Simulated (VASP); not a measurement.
# MoTe₂, transport in the constant relaxation-time approximation: which settings are enough?

MoTe₂, P6_3/mmc (no. 194), 6 atoms in the cell. PBEsol, Boltzmann transport, constant relaxation time; PAW potentials Te, Mo_sv (PBE set). VASP 6.6.1.

Wanted: electron mobility at 300 K within 4 %; hole mobility at 300 K within 4 %; Seebeck coefficient under electron doping at 300 K within 3 %; Seebeck coefficient under hole doping at 300 K within 3 %.

POSCAR:
```
Te2Mo
1.0
    3.5182000000      0.0000000000      0.0000000000
   -1.7591000000      3.0468505756      0.0000000000
    0.0000000000      0.0000000000     13.9736000000
Te Mo
4 2
Direct
    0.6666666667      0.3333333333      0.3790000000
    0.3333333333      0.6666666667      0.8790000000
    0.6666666667      0.3333333333      0.1210000000
    0.3333333333      0.6666666667      0.6210000000
    0.6666666667      0.3333333333      0.7500000000
    0.3333333333      0.6666666667      0.2500000000
```

The series start from Dense mesh (KPOINTS_ELPH): 21x21x5; TRANSPORT_NEDOS and ELPH_FERMI_NEDOS together: 2001; Mesh of the SCF: 6x6x2; Cutoff ENCUT (eV): 400; ELPH_NBANDS: 8 empty; ELPH_ISMEAR: -24; PREC: Accurate; KPAR: 4. Each series keeps the choices made before it, and each single choice may use up half of a tolerance.

## Dense mesh (KPOINTS_ELPH)

| Dense mesh (KPOINTS_ELPH) | Electron mobility at 300 K (cm^2/(V s)) | Hole mobility at 300 K (cm^2/(V s)) | Seebeck coefficient under electron doping at 300 K (uV/K) | Seebeck coefficient under hole doping at 300 K (uV/K) | SCF iterations | Time (s) |
|---|---|---|---|---|---|---|
| 9x9x2 | 126.7 | 15.69 | -872 | 1040 | 21 | 32 |
| 12x12x3 | 82.93 | 29.94 | -889.3 | 992.4 | 21 | 41 |
| 16x16x4 | 63.71 | 21.42 | -905.6 | 1003 | 21 | 79 |
| 21x21x5 | 52.63 | 19.27 | -920.5 | 1013 | 21 | 86 |
| 28x28x6 | 45.04 | 17.03 | -931.7 | 1012 | 21 | 192 |
| 38x38x9 (reference) | 40.14 | 16.38 | -938.3 | 1016 | 21 | 341 |

Chosen: 38x38x9; the next looser run is off by more than half of the tolerance, so convergence isn't shown beyond this value.

## TRANSPORT_NEDOS and ELPH_FERMI_NEDOS together

| TRANSPORT_NEDOS and ELPH_FERMI_NEDOS together | Electron mobility at 300 K (cm^2/(V s)) | Hole mobility at 300 K (cm^2/(V s)) | Seebeck coefficient under electron doping at 300 K (uV/K) | Seebeck coefficient under hole doping at 300 K (uV/K) | SCF iterations | Time (s) |
|---|---|---|---|---|---|---|
| 51 | 64.35 | 21.79 | -647.5 | 647.5 | 21 | 304 |
| 101 | 54.26 | 16.61 | -764.5 | 764.5 | 21 | 338 |
| 201 | 39.77 | 15.35 | -865.6 | 867 | 21 | 339 |
| 501 | 40.67 | 17.35 | -919.4 | 960.8 | 21 | 362 |
| 1001 | 40.33 | 16.87 | -933 | 1005 | 21 | 376 |
| 2001 | 40.14 | 16.38 | -938.3 | 1016 | 21 | 341 |
| 5001 (reference) | 40.09 | 16.24 | -940.3 | 1024 | 21 | 478 |

Chosen: 2001, the loosest value from which every tighter one stays within half of the tolerance.

## Mesh of the SCF

| Mesh of the SCF | Electron mobility at 300 K (cm^2/(V s)) | Hole mobility at 300 K (cm^2/(V s)) | Seebeck coefficient under electron doping at 300 K (uV/K) | Seebeck coefficient under hole doping at 300 K (uV/K) | SCF iterations | Time (s) |
|---|---|---|---|---|---|---|
| 3x3x1 | 39.4 | 22.85 | -938.5 | 966.5 | 19 | 350 |
| 5x5x1 | 40.17 | 17.05 | -938.2 | 1019 | 20 | 357 |
| 6x6x2 | 40.14 | 16.38 | -938.3 | 1016 | 21 | 341 |
| 9x9x2 | 40.2 | 16.18 | -938.2 | 1013 | 20 | 360 |
| 12x12x3 (reference) | 40.2 | 16.18 | -938.2 | 1013 | 19 | 400 |

Chosen: 6x6x2.

## Cutoff ENCUT (eV)

| Cutoff ENCUT (eV) | Electron mobility at 300 K (cm^2/(V s)) | Hole mobility at 300 K (cm^2/(V s)) | Seebeck coefficient under electron doping at 300 K (uV/K) | Seebeck coefficient under hole doping at 300 K (uV/K) | SCF iterations | Time (s) |
|---|---|---|---|---|---|---|
| 300 | 40.17 | 16.32 | -938.2 | 1015 | 21 | 285 |
| 320 | 40.15 | 16.34 | -938.2 | 1015 | 19 | 292 |
| 400 (reference) | 40.14 | 16.38 | -938.3 | 1016 | 21 | 341 |

Chosen: 300.

## All choices together

| Input | Electron mobility at 300 K (cm^2/(V s)) | Hole mobility at 300 K (cm^2/(V s)) | Seebeck coefficient under electron doping at 300 K (uV/K) | Seebeck coefficient under hole doping at 300 K (uV/K) | Time (s) |
|---|---|---|---|---|---|
| defaults, no KPOINTS_ELPH (naive) | 16.11 | 54.21 | -521.8 | 510.8 | 8.1 |
| chosen settings | 40.17 | 16.32 | -938.2 | 1015 | 285 |
| reference settings throughout | 40.14 | 16.15 | -940.2 | 1022 | 449 |

The chosen settings stay within the tolerance of the reference run, but the reference itself isn't shown to be converged in: Dense mesh (KPOINTS_ELPH), ELPH_NBANDS, ELPH_ISMEAR.

## The input

INCAR:
```
SYSTEM = Te2Mo
PREC     = Accurate       ! precision mode
ENCUT    = 300            ! plane-wave cutoff, eV
EDIFF    = 1E-8           ! SCF threshold, eV
LREAL    = .FALSE.        ! projectors in reciprocal space
LASPH    = .TRUE.         ! aspherical terms in the spheres
LWAVE    = .FALSE.        ! write WAVECAR
LCHARG   = .FALSE.        ! write CHGCAR
ALGO     = Normal         ! electronic algorithm
NELM     = 100            ! most SCF steps
ISMEAR   = 0              ! smearing method
SIGMA    = 0.01           ! smearing width, eV
EFERMI   = MIDGAP       
GGA      = PS             ! functional
ELPH_MODE= TRANSPORT    
ELPH_SCATTERING_APPROX= CRTA         
TRANSPORT_RELAXATION_TIME= 1E-14        
ELPH_ISMEAR= -24          
ELPH_SELFEN_TEMPS= 200 300 400 600 800
ELPH_SELFEN_CARRIER_DEN= -1e19 -1e18 -1e16 1e16 1e18 1e19
TRANSPORT_NEDOS= 2001         
ELPH_FERMI_NEDOS= 2001         
KPAR     = 4            
ELPH_NBANDS= 34            
```

KPOINTS:
```
Automatic mesh
0
Gamma
  6 6 2
  0 0 0
```

KPOINTS_ELPH:
```
Automatic mesh
0
Gamma
  38 38 9
  0 0 0
```

Commands:
```
cat potpaw_PBE.64/Te/POTCAR potpaw_PBE.64/Mo_sv/POTCAR > POTCAR
mpirun -np 4 vasp_std > vasp.out
```

Limits: Conductivity, mobility and heat conductivity scale with the typed relaxation time, here the same at all temperatures, so the change of scattering with temperature is missing; runs without spin-orbit coupling miss its shifts and splittings of the band edges, which are large with heavy elements; mobilities and Seebeck coefficients hold at 1e+16 electrons or 1e+16 holes per cm3, the lowest densities typed; the run on default settings misses them and stands at 2e+18 and 5e+17.

The chosen input took VASP 6.6.1 285 s on 4 cores (Intel Xeon Platinum 8375C @ 2.90GHz (Ice Lake)), a shared host.

## An input that fails: SERTA without the electron-phonon potential

VASP's message: Failed to open phelel_params.hdf5.  Please check if the file is present in the current path.

Changes against the starting input:
```
- ELPH_SCATTERING_APPROX = CRTA
+ ELPH_SCATTERING_APPROX = SERTA
```
